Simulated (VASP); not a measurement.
# Lattice of In2Ni3Se2 across functionals and dispersion corrections

Aim: relax In2Ni3Se2 with several functionals and dispersion schemes, and compare the cells. The levels: LDA, PBEsol, r2SCAN, r2SCAN + rVV10, AM05, rev-vdW-DF2 and optB88-vdW. The start is a computed cell from the Materials Project.

Calculated with VASP 6.6.1; LDA, spin-polarised from a ferromagnetic start; plane waves and PAW (In_d, Ni, Se), in the first sound run; inputs show where later runs differ.

## Step 1: The starting structure

Before any relaxation, the start is as follows. Symmetry: R-3m, No. 166, trigonal system. The conventional cell has a = 5.420 Å, b = 5.420 Å, c = 14.152 Å, α = 90.00°, β = 90.00°, γ = 120.00°. Nearest to In lie 6 Ni at 2.83 Å and 6 Se at 3.21 Å. Nearest to In lie 6 Ni at 2.71 Å and 2 Se at 3.07 Å. Nearest to Ni lie 2 Se at 2.27 Å. Nearest to Se lie 3 Ni at 2.27 Å and 4 In at 3.07 to 3.21 Å. Farther neighbours and most contacts between anions are not listed.

## Step 2: Relaxation with LDA

Properties are meant for the cell that this level of theory prefers, so cell and atoms are relaxed first (ISIF = 3) until forces and stress are small; EDIFFG sets the threshold. LDA, the lowest rung, knows the local density alone.

INCAR reads:

```
SYSTEM = In2Ni3Se2
PREC = Accurate
ENCUT = 520
EDIFF = 1E-06
NELM = 100
ISMEAR = -1
SIGMA = 0.05
LREAL = .FALSE.
ALGO = Normal
GGA = CA
NBANDS = 47
ISPIN = 2
MAGMOM = 0 0 1 1 1 0 0
LASPH = .TRUE.
LMAXMIX = 4
LORBIT = 11
LWAVE = .FALSE.
LCHARG = .FALSE.
KPAR = 8
IBRION = 2
NSW = 60
ISIF = 3
EDIFFG = -0.01
```

POSCAR reads:

```
In2Ni3Se2
1.0
    2.7100825649      1.5646668984      4.7174557328
   -2.7100825649      1.5646668984      4.7174557328
    0.0000000000     -3.1293337967      4.7174557328
In Ni Se
2 3 2
Direct
    0.0000000000      0.0000000000      0.0000000000
    0.5000000000      0.5000000000      0.5000000000
    0.0000000000      0.0000000000      0.5000000000
    0.0000000000      0.5000000000      0.0000000000
    0.5000000000      0.0000000000      0.0000000000
    0.2827914800      0.2827914800      0.2827914800
    0.7172085200      0.7172085200      0.7172085200
```

KPOINTS reads:

```
Automatic mesh
0
Gamma
5 5 5
0 0 0
```

PAW data sets: In_d, Ni and Se (PBE family, release 64).

The run is started by

```console
> mpirun -np 8 vasp_std
```

Log:

```text
[banner, memory and clock lines left out]
running    8 mpi-ranks, on    1 nodes
 distrk:  each k-point on    1 cores,    8 groups
 distr:  one band on    1 cores,    1 groups

 POSCAR found type information on POSCAR InNiSe
 POSCAR found :  3 types and       7 ions
|                                                                             |
|           W    W    AA    RRRRR   N    N  II  N    N   GGGG   !!!           |
|           W    W   A  A   R    R  NN   N  II  NN   N  G    G  !!!           |
|           W    W  A    A  R    R  N N  N  II  N N  N  G       !!!           |
|           W WW W  AAAAAA  RRRRR   N  N N  II  N  N N  G  GGG   !            |
|           WW  WW  A    A  R   R   N   NN  II  N   NN  G    G                |
|           W    W  A    A  R    R  N    N  II  N    N   GGGG   !!!           |
|                                                                             |
|     For optimal performance we recommend to set                             |
|       NCORE = 2 up to number-of-cores-per-socket                            |
|     NCORE specifies how many cores store one orbital (NPAR=cpu/NCORE).      |
|     This setting can greatly improve the performance of VASP for DFT.       |
|     The default, NCORE=1 might be grossly inefficient on modern             |
|     multi-core architectures or massively parallel machines. Do your        |
|     Unfortunately you need to use the default for GW and RPA                |
|     calculations (for HF NCORE is supported but not extensively tested      |
|     yet).                                                                   |
|                                                                             |

|                                                                             |
|               ----> ADVICE to this user running VASP <----                  |
|                                                                             |
|     You enforced a specific xc type in the INCAR file but a different       |
|     [... a line on the potential file left out ...]
|     I HOPE YOU KNOW WHAT YOU ARE DOING!                                     |
|                                                                             |

 LDA part: xc-table for (Slater(with rela. corr.)+CA(PZ))
 , standard interpolation
 POSCAR, INCAR and KPOINTS ok, starting setup
 FFT: planning ... GRIDC
 FFT: planning ... GRID_SOFT
 FFT: planning ... GRID
 WAVECAR not read
 entering main loop
       N       E                     dE             d eps       ncg     rms          rms(c)
DAV:   1     0.634003971140E+03    0.63400E+03   -0.29429E+04  3572   0.186E+03
DAV:   2     0.473751587129E+02   -0.58663E+03   -0.56027E+03  3572   0.453E+02
DAV:   3    -0.355283738882E+02   -0.82904E+02   -0.79484E+02  3888   0.182E+02
DAV:   4    -0.400175917031E+02   -0.44892E+01   -0.44445E+01  4192   0.421E+01
DAV:   5    -0.401832973007E+02   -0.16571E+00   -0.16566E+00  5239   0.797E+00    0.201E+01
DAV:   6    -0.452802373795E+02   -0.50969E+01   -0.43493E+01  4356   0.857E+01    0.259E+01
DAV:   7    -0.372016512841E+02    0.80786E+01   -0.16954E+01  4549   0.648E+01    0.531E+00
DAV:   8    -0.372311602253E+02   -0.29509E-01   -0.26867E+00  5224   0.143E+01    0.370E+00
DAV:   9    -0.371360152004E+02    0.95145E-01   -0.61548E-01  4291   0.810E+00    0.128E+00
DAV:  10    -0.371383311730E+02   -0.23160E-02   -0.35466E-02  4243   0.145E+00    0.113E+00
DAV:  11    -0.371370272860E+02    0.13039E-02   -0.35907E-03  5482   0.415E-01    0.804E-01
DAV:  12    -0.371357819181E+02    0.12454E-02   -0.24355E-03  5499   0.586E-01    0.120E-01
DAV:  13    -0.371358275950E+02   -0.45677E-04   -0.66013E-04  4009   0.136E-01    0.834E-02
DAV:  14    -0.371358208134E+02    0.67817E-05   -0.17191E-05  4782   0.310E-02    0.505E-02
DAV:  15    -0.371358142400E+02    0.65733E-05   -0.15987E-05  4735   0.274E-02    0.130E-02
DAV:  16    -0.371358149531E+02   -0.71311E-06   -0.31893E-06  3406   0.172E-02
   1 F= -.37135815E+02 E0= -.37120852E+02  d E =-.371358E+02  mag=     0.0003
 curvature:   0.00 expect dE= 0.000E+00 dE for cont linesearch  0.000E+00
 trial: gam= 0.00000 g(F)=  0.463E-02 g(S)=  0.323E+00 ort = 0.000E+00 (trialstep = 0.100E+01)
 search vector abs. value=  0.328E+00
 bond charge predicted
       N       E                     dE             d eps       ncg     rms          rms(c)
DAV:   1    -0.449845793154E+02   -0.78488E+01   -0.10065E+02  4113   0.117E+02    0.252E+01
DAV:   2    -0.526209543621E+02   -0.76364E+01   -0.88969E+01  4030   0.131E+02    0.324E+01
DAV:   3    -0.372487333409E+02    0.15372E+02   -0.31450E+01  4227   0.955E+01    0.575E+00
DAV:   4    -0.373058412410E+02   -0.57108E-01   -0.57773E+00  5049   0.202E+01    0.474E+00
DAV:   5    -0.371774773499E+02    0.12836E+00   -0.92676E-01  4546   0.107E+01    0.259E+00
DAV:   6    -0.371719413370E+02    0.55360E-02   -0.77547E-02  4606   0.243E+00    0.152E+00
DAV:   7    -0.371652500646E+02    0.66913E-02   -0.23570E-02  5444   0.204E+00    0.340E-01
DAV:   8    -0.371642589449E+02    0.99112E-03   -0.42198E-03  5190   0.744E-01    0.141E-01
DAV:   9    -0.371642577715E+02    0.11734E-05   -0.14125E-03  5028   0.180E-01    0.506E-02
DAV:  10    -0.371642374977E+02    0.20274E-04   -0.14179E-04  4849   0.144E-01    0.436E-02
DAV:  11    -0.371642393026E+02   -0.18048E-05   -0.54218E-05  4674   0.338E-02    0.279E-02
DAV:  12    -0.371642347731E+02    0.45294E-05   -0.14737E-05  5276   0.446E-02    0.735E-03
DAV:  13    -0.371642348290E+02   -0.55918E-07   -0.28753E-06  3602   0.138E-02
   2 F= -.37164235E+02 E0= -.37150549E+02  d E =-.284199E-01  mag=    -0.0000
[...]
3 F= -.37230064E+02 E0= -.37215783E+02  d E =-.942494E-01  mag=     0.0000
[...]
4 F= -.37247245E+02 E0= -.37231590E+02  d E =-.171809E-01  mag=     0.0000
[...]
5 F= -.37250614E+02 E0= -.37234128E+02  d E =-.205501E-01  mag=     0.0000
[...]
6 F= -.37250613E+02 E0= -.37234091E+02  d E =-.205489E-01  mag=     0.0000
[...]
7 F= -.37250580E+02 E0= -.37234030E+02  d E =0.334382E-04  mag=     0.0000
[...]
8 F= -.37250632E+02 E0= -.37234095E+02  d E =-.184058E-04  mag=    -0.0000
 curvature:  -0.22 expect dE=-0.183E-04 dE for cont linesearch -0.830E-05
 ZBRENT: interpolating
 opt :   0.2592  next Energy=   -37.250636 (dE=-0.232E-04)
 bond charge predicted
       N       E                     dE             d eps       ncg     rms          rms(c)
DAV:   1    -0.372506751226E+02   -0.42709E-04   -0.64470E-04  4090   0.308E-01    0.592E-02
DAV:   2    -0.372507374127E+02   -0.62290E-04   -0.60055E-04  4092   0.323E-01    0.878E-02
DAV:   3    -0.372506316517E+02    0.10576E-03   -0.27537E-04  4304   0.231E-01    0.130E-02
DAV:   4    -0.372506298551E+02    0.17967E-05   -0.13851E-05  4436   0.330E-02    0.643E-03
DAV:   5    -0.372506295343E+02    0.32077E-06   -0.79759E-07  2206   0.113E-02
   9 F= -.37250630E+02 E0= -.37234098E+02  d E =-.163574E-04  mag=    -0.0000
 curvature:  -0.13 expect dE=-0.258E-05 dE for cont linesearch -0.388E-06
 trial: gam=-0.00633 g(F)=  0.387E-06 g(S)=  0.198E-04 ort = 0.200E-04 (trialstep = 0.883E+00)
 search vector abs. value=  0.199E-04
 reached required accuracy - stopping structural energy minimisation
```

Elapsed: 8.3 min, on 8 MPI ranks of AMD EPYC 7R43, shared host; peak memory 2.7 GiB.

Lines that name or quote the potential files are left out of all logs, and their timing lines are given in words.

From OUTCAR (step 2):

```text
ion  position               nearest neighbor table
   1  0.000  0.000  0.000-   3 2.83   3 2.83   5 2.83   4 2.83   4 2.83   5 2.83   7 3.21   6 3.21
                             7 3.21   6 3.21   7 3.21   6 3.21   2 3.92   2 3.92   2 3.92   2 3.92
   2  0.500  0.500  0.500-   4 2.71   5 2.71   5 2.71   4 2.71   3 2.71   3 2.71   6 3.07   7 3.07
                             1 3.92   1 3.92   1 3.92   1 3.92   1 3.92   1 3.92
   3  0.000  0.000  0.500-   6 2.27   7 2.27   4 2.71   5 2.71   4 2.71   5 2.71   2 2.71   2 2.71
                             1 2.83   1 2.83
   4  0.000  0.500  0.000-   6 2.27   7 2.27   2 2.71   3 2.71   3 2.71   2 2.71   5 2.71   5 2.71
                             1 2.83   1 2.83
   5  0.500  0.000  0.000-   6 2.27   7 2.27   2 2.71   3 2.71   2 2.71   3 2.71   4 2.71   4 2.71
                             1 2.83   1 2.83
   6  0.283  0.283  0.283-   4 2.27   5 2.27   3 2.27   2 3.07   1 3.21   1 3.21   1 3.21
   7  0.717  0.717  0.717-   4 2.27   5 2.27   3 2.27   2 3.07   1 3.21   1 3.21   1 3.21

  LATTYP: Found a trigonal (rhomboedric) cell.
 ALAT       =     5.6610174529
 COS(alpha) =     0.5416406948

 Subroutine GETGRP returns: Found 12 space group operations
 (whereof 12 operations were pure point group operations)

The static configuration has the point symmetry D_3d.

 Found     19 irreducible k-points:

   k-points           NKPTS =     19   k-points in BZ     NKDIM =     19   number of bands    NBANDS=     47

   dimension x,y,z NGX =    42 NGY =   42 NGZ =   42
   dimension x,y,z NGXF=    84 NGYF=   84 NGZF=   84

   ENCUT  =  520.0 eV  38.22 Ry    6.18 a.u.  10.53 10.53 10.53*2*pi/ulx,y,z

   NELECT =      68.0000    total number of electrons

 k-points in reciprocal lattice and weights: Automatic mesh
   0.00000000  0.00000000  0.00000000       0.008
   0.20000000 -0.00000000  0.00000000       0.048
   0.40000000  0.00000000  0.00000000       0.048
   0.20000000  0.20000000  0.00000000       0.048
   0.40000000  0.20000000  0.00000000       0.096
  -0.40000000  0.20000000  0.00000000       0.096
  -0.20000000  0.20000000  0.00000000       0.048
   0.40000000  0.40000000  0.00000000       0.048
  -0.40000000  0.40000000  0.00000000       0.048
[...]
0.40000000  0.40000000  0.40000000       0.016
  -0.40000000  0.40000000  0.40000000       0.048

 average (electrostatic) potential at core
       1 -92.6036       2 -92.3893       3 -82.4323       4 -82.4323       5 -82.4323
       6 -50.3821       7 -50.3821

 E-fermi :   8.3589

 spin component 1
 k-point     1 :       0.0000    0.0000    0.0000
  band No.  band energies     occupation
    ...
     32       7.1468      1.00000
     33       7.1468      1.00000
     34       7.7876      0.99999
     35       7.9358      0.99979
     36       7.9358      0.99979
     37       8.5739      0.01339
     38       8.8988      0.00002
     39      12.1548      0.00000
     40      12.1548      0.00000
     41      13.7492      0.00000
    ...

 k-point     2 :       0.2000   -0.0000    0.0000
  band No.  band energies     occupation
    ...
     31       6.9587      1.00000
     32       7.2461      1.00000
     33       7.4480      1.00000
     34       8.0543      0.99774
     35       8.1915      0.96600
     36       8.4166      0.23985
     37       9.1557      0.00000
     38      10.1240      0.00000
     39      12.4305      0.00000
     40      12.4724      0.00000
    ...

 k-point     3 :       0.4000    0.0000    0.0000
  band No.  band energies     occupation
    ...
     30       6.8795      1.00000
     31       7.0730      1.00000
     32       7.1116      1.00000
     33       8.0301      0.99861
     34       8.2949      0.78232
     35       8.6810      0.00159
     36       9.6295      0.00000
     37       9.8061      0.00000
     38      11.0146      0.00000
     39      11.9063      0.00000
    ...

 k-point     4 :       0.2000    0.2000    0.0000
  band No.  band energies     occupation
    ...
     30       6.9681      1.00000
     31       7.1156      1.00000
     32       7.2318      1.00000
     33       7.3374      1.00000
     34       7.7860      0.99999
     35       8.6574      0.00255
     36       9.0223      0.00000
     37       9.2574      0.00000
     38      10.0227      0.00000
     39      12.0061      0.00000
    ...

 k-point     5 :       0.4000    0.2000    0.0000
  band No.  band energies     occupation
    ...
     30       7.0283      1.00000
     31       7.0751      1.00000
     32       7.2583      1.00000
     33       7.6006      1.00000
     34       7.9022      0.99989
     35       9.0131      0.00000
     36       9.9380      0.00000
     37      10.2087      0.00000
     38      10.6123      0.00000
     39      11.4991      0.00000
    ...

 k-point     6 :      -0.4000    0.2000    0.0000
  band No.  band energies     occupation
    ...
     30       6.9102      1.00000
     31       7.1154      1.00000
     32       7.1847      1.00000
     33       7.6363      1.00000
     34       8.3504      0.54235
     35       8.7876      0.00019
     36       9.6264      0.00000
     37      10.6400      0.00000
     38      11.2026      0.00000
     39      11.8880      0.00000
    ...

  Total        0.0242489      0.0242489     -0.0411659      0.0000000     -0.0000000      0.0000000
  in kB        0.3434945      0.3434945     -0.5831303      0.0000000     -0.0000000      0.0000000
  external PRESSURE =       0.0346196 kB  Pullay stress =       0.0000000 kB

  energy-cutoff  :      520.00
  volume of cell :      113.11
      direct lattice vectors                 reciprocal lattice vectors
     2.647059113  1.528280291  4.659770686     0.188888868  0.109055039  0.071534278
    -2.647059113  1.528280291  4.659770686    -0.188888868  0.109055039  0.071534278
     0.000000000 -3.056560582  4.659770686     0.000000000 -0.218110078  0.071534278

 POSITION                                       TOTAL-FORCE (eV/Angst)
 -----------------------------------------------------------------------------------
      0.00000     -0.00000      0.00000         0.000000     -0.000000     -0.000000
      0.00000      0.00000      6.98966        -0.000000      0.000000      0.000000
      0.00000     -1.52828      2.32989         0.000000     -0.000000      0.000000
     -1.32353      0.76414      2.32989         0.000000     -0.000000      0.000000
      1.32353      0.76414      2.32989         0.000000     -0.000000      0.000000
      0.00000      0.00000      3.98269         0.000000      0.000000      0.002003
      0.00000      0.00000      9.99662        -0.000000     -0.000000     -0.002003
 -----------------------------------------------------------------------------------
    total drift:                               -0.000000      0.000000     -0.000000

  FREE ENERGIE OF THE ION-ELECTRON SYSTEM (eV)
  ---------------------------------------------------
  free  energy   TOTEN  =       -37.2506295343 eV

  energy  without entropy=      -37.2175668658  energy(sigma->0) =      -37.23409820

 reached required accuracy - stopping structural energy minimisation

 total charge
# of ion       s       p       d       tot
------------------------------------------
    1        0.886   0.585   9.895  11.366
    2        0.943   0.652   9.899  11.493
    3        0.446   0.530   8.506   9.482
    4        0.446   0.530   8.506   9.482
    5        0.446   0.530   8.506   9.482
    6        1.472   2.338   0.096   3.906
    7        1.472   2.338   0.096   3.906
--------------------------------------------------
tot          6.110   7.501  45.505  59.116

 magnetization (x)
# of ion       s       p       d       tot
------------------------------------------
    1        0.000  -0.000   0.000   0.000
    2       -0.000  -0.000   0.000  -0.000
    3       -0.000  -0.000  -0.000  -0.000
    4       -0.000  -0.000  -0.000  -0.000
    5       -0.000  -0.000  -0.000  -0.000
    6        0.000   0.000  -0.000   0.000
    7        0.000   0.000  -0.000   0.000
--------------------------------------------------
tot          0.000  -0.000  -0.000  -0.000

[... 1 further part left out ...]
```

CONTCAR:

```
In2Ni3Se2
   1.00000000000000
     2.6470591125591980    1.5282802912249080    4.6597706856428358
    -2.6470591125591980    1.5282802912249080    4.6597706856428358
     0.0000000000000000   -3.0565605823533546    4.6597706856432435
  In              Ni              Se
     2     3     2
Direct
     0.0000000000000000    0.0000000000000000    0.0000000000000000
     0.5000000000000000    0.5000000000000000    0.5000000000000000
     0.0000000000000000    0.0000000000000000    0.5000000000000000
     0.0000000000000000    0.5000000000000000    0.0000000000000000
     0.5000000000000000    0.0000000000000000    0.0000000000000000
     0.2848991783282165    0.2848991783282165    0.2848991783282160
     0.7151008216717836    0.7151008216717836    0.7151008216717840
```

The moments of the start collapse, so the state is non-magnetic; other starts or orders were not tried. The k-mesh is coarse for a metal. The PAW data sets were made with PBE, though LDA sets exist; this is a small mismatch. The run keeps the 12 symmetry operations of its start, so it cannot find a distortion of lower symmetry.

Relaxation path:

```tsv
step	energy less that of the first step (eV)	largest force (eV/Å)	pressure (GPa)	volume (Å³)
1	0.0000	0.2192	-5.27	120.02
2	-0.0284	1.1422	4.94	110.49
3	-0.0942	0.4835	-0.19	114.65
4	-0.1114	0.1995	-0.05	113.72
5	-0.1148	0.0180	0.06	113.09
6	-0.1148	0.0093	0.11	113.06
7	-0.1148	0.0192	-0.16	113.24
8	-0.1148	0.0016	-0.08	113.13
9	-0.1148	0.0020	0.00	113.11
```

```tsv
conventional cell, symmetrised	before	after	change
a (Å)	5.420	5.294	-2.3 %
b (Å)	5.420	5.294	-2.3 %
c (Å)	14.152	13.979	-1.2 %
volume (Å³/atom)	17.15	16.16	-5.8 %
```

The atoms that moved most (Å, as changes of fractional coordinates times the final cell):

```tsv
atom	dx	dy	dz	length
Se7	0.000	0.000	-0.029	0.029
Se6	0.000	0.000	0.029	0.029
```

Final coordinates:

```
In Ni Se
1.0
     2.64706    1.52828    4.65977
    -2.64706    1.52828    4.65977
     0.00000   -3.05656    4.65977
In Ni Se
2 3 2
Direct
  0.00000 0.00000 0.00000
  0.50000 0.50000 0.50000
  0.00000 0.00000 0.50000
  0.00000 0.50000 0.00000
  0.50000 0.00000 0.00000
  0.28490 0.28490 0.28490
  0.71510 0.71510 0.71510
```

This step gave:

```
electrons                       : 68
bands                           : 47
irreducible k-points            : 19
symmetry operations             : 12
free energy (TOTEN)             : -37.25 eV
energy at zero smearing         : -37.23 eV
Fermi energy                    : 8.359 eV
pressure                        : 0.003462 GPa
metallic                        : yes
SCF cycles over all ionic steps : 82
```

The spin moment in the PAW sphere vanishes on all atoms.

It ends with a largest force of 0.002 eV/Å and a pressure of 0.00 GPa. The conventional cell has a = 5.294 and c = 13.979 Å.

(Continued in part 2 of 4.)

[Lines on the potential files, build, host, timing and source positions are cut from VASP's logs without a mark.]

[Logs are printed without paths, hosts, clocks, repeated set-up lines and the standing remarks that a program may print on its own settings, such as how far it seeks lower states.]

[Hosts, paths, dates, database ids (printed as entryN), source tags and the programs' standing remarks are cut or masked in the printed files.]

[A measured line is paired with the nearest computed mode of its activity, which favours agreement.]

[In band tables of VASP the shares of atoms and orbitals are scaled to a sum of 1 inside the atoms' spheres.]
